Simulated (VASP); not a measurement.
# GaNi (Pm-3m) in VASP: further runs, part 2 of 2

VASP 6.6.1. Earlier steps stand in the parts before.

## (3) Single point, PBEsol (10.79 Å³/atom)

This run uses another cell than the first one, of 10.79 Å³/atom.

INCAR

```
PREC = Accurate
ENCUT = 520
EDIFF = 1E-6
ISMEAR = 0
SIGMA = 0.1
LREAL = False
LASPH = True
NELM = 60
ALGO = Fast
ISIF = 2
LWAVE = False
LCHARG = False
GGA = PS
NBANDS = 18
```

KPOINTS

```
Automatic mesh
0
Gamma
  14 14 14
```

POSCAR

```
GaNi
1.0
    2.7839350574      0.0000000000      0.0000000000
    0.0000000000      2.7839350574      0.0000000000
    0.0000000000      0.0000000000      2.7839350574
Ga Ni
1 1
Direct
    0.0000000000      0.0000000000      0.0000000000
    0.5000000000      0.5000000000      0.5000000000
```

Potentials or basis: VASP PAW PBE potentials, release 64 (Ga_d, Ni).

Command:

```sh
$ cat potpaw_PBE.64/Ga_d/POTCAR potpaw_PBE.64/Ni/POTCAR > POTCAR
$ mpirun -np 1 vasp_std > vasp.out
```

OUTCAR:

```text
PREC = Accurate
   ENCUT = 520
   EDIFF = 1E-6
   ISMEAR = 0
   LREAL = False
   LASPH = True
   NELM = 60
   ISIF = 2
   GGA = PS

 ion  position               nearest neighbor table
   1  0.000  0.000  0.000-   2 2.41   2 2.41   2 2.41   2 2.41   2 2.41   2 2.41   2 2.41   2 2.41

   2  0.500  0.500  0.500-   1 2.41   1 2.41   1 2.41   1 2.41   1 2.41   1 2.41   1 2.41   1 2.41

  LATTYP: Found a simple cubic cell.
 ALAT       =     2.7839350574

  Lattice vectors:

 A1 = (   2.7839350574,   0.0000000000,   0.0000000000)
 A2 = (   0.0000000000,   2.7839350574,   0.0000000000)
 A3 = (   0.0000000000,   0.0000000000,   2.7839350574)

Analysis of symmetry for initial positions (statically):
=====================================================================
 Subroutine PRICEL returns:
 Original cell was already a primitive cell.

 Routine SETGRP: Setting up the symmetry group for a
 simple cubic supercell.

 Subroutine GETGRP returns: Found 48 space group operations
 (whereof 48 operations were pure point group operations)
 out of a pool of 48 trial point group operations.

The static configuration has the point symmetry O_h .
[... 160 lines left out ...]

  energy without entropy =      -10.19612846  energy(sigma->0) =      -10.19797013

 E-fermi :  10.8743     XC(G=0): -13.8879

 val. band max:       10.7661993854   @ k =   0.3571   0.2857   0.0714
 cond. band min:      10.8808827282   @ k =   0.4286   0.3571   0.2143
 fundamental gap:      0.1146833428
 Fermi energy:        10.8742697511

 k-point     1 :       0.0000    0.0000    0.0000
  band No.  band energies     occupation
      1      -4.6439      2.00000
      2      -4.6439      2.00000
      3      -4.1873      2.00000
      4      -4.1873      2.00000
      5      -4.1873      2.00000
      6      -2.3687      2.00000
[... 481 lines left out ...]
      5      -4.2284      2.00000
      6       1.0537      2.00000
[... 10 lines left out ...]
     17      27.3396      0.00000
     18      28.1947      0.00000

 [... further k-points ...]

------------------------ aborting loop because EDIFF is reached ----------------------------------------

  FORCE on cell =-STRESS in cart. coord.  units (eV):
  Direction    XX          YY          ZZ          XY          YZ          ZX
  --------------------------------------------------------------------------------------
  -------------------------------------------------------------------------------------
  Total        2.9209917      2.9209917      2.9209917      0.0000000      0.0000000     -0.0000000
  in kB      216.9020253    216.9020253    216.9020253      0.0000000      0.0000000     -0.0000000
  external PRESSURE =     216.9020253 kB  Pullay stress =       0.0000000 kB

 VOLUME and BASIS-vectors are now :
 -----------------------------------------------------------------------------
  energy-cutoff  :      520.00
  volume of cell :       21.58
      direct lattice vectors                 reciprocal lattice vectors
     2.783935057  0.000000000  0.000000000     0.359203781  0.000000000  0.000000000
     0.000000000  2.783935057  0.000000000     0.000000000  0.359203781  0.000000000
     0.000000000  0.000000000  2.783935057     0.000000000  0.000000000  0.359203781

 POSITION                                       TOTAL-FORCE (eV/Angst)
 -----------------------------------------------------------------------------------
      0.00000      0.00000      0.00000         0.000000      0.000000      0.000000
      1.39197      1.39197      1.39197         0.000000      0.000000      0.000000
 -----------------------------------------------------------------------------------
    total drift:                                0.000000      0.000000     -0.000000

  FREE ENERGIE OF THE ION-ELECTRON SYSTEM (eV)
  ---------------------------------------------------
  free  energy   TOTEN  =       -10.1998118040 eV

  energy  without entropy=      -10.1961284571  energy(sigma->0) =      -10.19797013
```

OSZICAR:

```text
N       E                     dE             d eps       ncg     rms          rms(c)
DAV:   1     0.939159208559E+02    0.93916E+02   -0.11288E+04  5026   0.236E+03
DAV:   2    -0.627393378089E+01   -0.10019E+03   -0.96543E+02  4346   0.313E+02
DAV:   3    -0.112282478754E+02   -0.49543E+01   -0.49109E+01  4754   0.731E+01
DAV:   4    -0.112873328287E+02   -0.59085E-01   -0.59055E-01  5088   0.783E+00
DAV:   5    -0.112887997275E+02   -0.14669E-02   -0.14668E-02  5090   0.112E+00    0.108E+01
RMM:   6    -0.116732847494E+02   -0.38449E+00   -0.79865E+00  5515   0.291E+01    0.106E+01
RMM:   7    -0.102345274343E+02    0.14388E+01   -0.20994E+00  5593   0.157E+01    0.219E+00
RMM:   8    -0.102028007752E+02    0.31727E-01   -0.10879E-01  5852   0.354E+00    0.595E-01
RMM:   9    -0.101993578412E+02    0.34429E-02   -0.23779E-02  6340   0.139E+00    0.172E-01
RMM:  10    -0.101997044085E+02   -0.34657E-03   -0.37845E-03  6496   0.573E-01    0.102E-01
RMM:  11    -0.101998102785E+02   -0.10587E-03   -0.10767E-03  6714   0.293E-01    0.708E-02
RMM:  12    -0.101998029726E+02    0.73059E-05   -0.24807E-04  6632   0.133E-01    0.105E-02
RMM:  13    -0.101998105145E+02   -0.75418E-05   -0.78596E-05  6365   0.557E-02    0.107E-02
RMM:  14    -0.101998115337E+02   -0.10193E-05   -0.12083E-05  5537   0.282E-02    0.112E-02
RMM:  15    -0.101998118040E+02   -0.27024E-06   -0.54213E-06  4465   0.162E-02
   1 F= -.10199812E+02 E0= -.10197970E+02  d E =-.368335E-02
```

stdout:

```text
POSCAR found type information on POSCAR GaNi
 POSCAR found :  2 types and       2 ions
 scaLAPACK will be used
 -----------------------------------------------------------------------------
|                                                                             |
|                                                                             |
|     You enforced a specific xc type in the INCAR file but a different       |
|     I HOPE YOU KNOW WHAT YOU ARE DOING!                                     |
|                                                                             |
 -----------------------------------------------------------------------------

 LDA part: xc-table for (Slater+PW92), standard interpolation
 POSCAR, INCAR and KPOINTS ok, starting setup
 FFT: planning ... GRIDC
 FFT: planning ... GRID_SOFT
 FFT: planning ... GRID
 WAVECAR not read
 entering main loop
```

It took 22 s on 1 thread of Intel Xeon 6975P-C (Granite Rapids), shared host; peak memory 0.17 GiB.

Results:

| Quantity | Value |
| --- | --- |
| Free energy | -10.1998 eV |
| Pressure | 21.7 GPa |
| Band gap on the k mesh | zero (an odd number of electrons rules out a gap without spin polarisation) |

Caveat: the PAW data sets were made with another functional, which shifts forces and pressure a little.

## (4) Single point, PBEsol (11.14 Å³/atom)

This run uses another cell than the first one, of 11.14 Å³/atom.

INCAR

```
SYSTEM = GaNi
PREC = Accurate
ENCUT = 520
EDIFF = 1E-6
ISMEAR = 0
SIGMA = 0.1
LREAL = .False.
LASPH = .True.
NELM = 60
ALGO = Normal
ISIF = 2
LWAVE = .False.
LCHARG = .True.
GGA = PS
LELF = .True.
LVHAR = .True.
NBANDS = 18
```

KPOINTS

```
Automatic mesh
0
Gamma
  14 14 14
  0 0 0
```

POSCAR

```
GaNi
1.0
    2.8141975920      0.0000000000      0.0000000000
    0.0000000000      2.8141975920      0.0000000000
    0.0000000000      0.0000000000      2.8141975920
Ga Ni
1 1
Direct
    0.0000000000      0.0000000000      0.0000000000
    0.5000000000      0.5000000000      0.5000000000
```

Command:

```sh
$ cat potpaw_PBE.64/Ga_d/POTCAR potpaw_PBE.64/Ni/POTCAR > POTCAR
$ mpirun -np 1 vasp_std > vasp.out
```

It took 16 s on 1 thread of Intel Xeon 6975P-C (Granite Rapids), shared host; peak memory 0.17 GiB.

Results (log left out):

| Item | Value |
| --- | --- |
| Free energy | -10.2752 eV |
| Pressure | 13.0 GPa |
| Band gap on the k mesh | zero (an odd number of electrons rules out a gap without spin polarisation) |

Levels at points of the mesh, in eV from the Fermi level:
```
           k point  band 8  band 9  band 10  band 11  band 12  band 13  band 14  band 15  band 16  band 17
(0.00, 0.00, 0.00)   -3.25   -1.57    -1.57    -1.57     5.13     5.13     5.13    11.03    11.03    12.90
(0.50, 0.00, 0.00)   -3.06   -2.53    -2.53    -1.58    -0.69    10.86    10.86    11.94    12.68    12.68
(0.50, 0.50, 0.00)   -3.65   -3.15    -2.03    -2.03    -1.06     1.76     2.56    12.14    15.47    15.47
(0.50, 0.50, 0.50)   -4.74   -1.03    -1.03     0.98     3.54     3.54     3.54     4.34     4.34     4.34
```

Caveat: the PAW data sets were made with another functional, which shifts forces and pressure a little. Spin polarisation is off, so any magnetic state and its effect on volume and gap are missing.

## (5) Overview

| cell | gap on the mesh (eV) | pressure (GPa) |
| --- | --- | --- |
| a = 2.753 Å, 2 atoms | none | 31.0 |
| a = 2.784 Å, 2 atoms | none | 21.7 |
| a = 2.814 Å, 2 atoms | none | 13.0 |

Alike in all rows: task single point; level PBEsol; potentials or basis VASP PAW PBE potentials, release 64 (Ga_d, Ni); no spin polarisation; k mesh 14 × 14 × 14; cutoff (eV) 520; smearing gaussian 0.1 eV.

Caveats: the PAW data sets were made with another functional, which shifts forces and pressure a little.

Absolute energies hang on the potentials; compare differences alone.
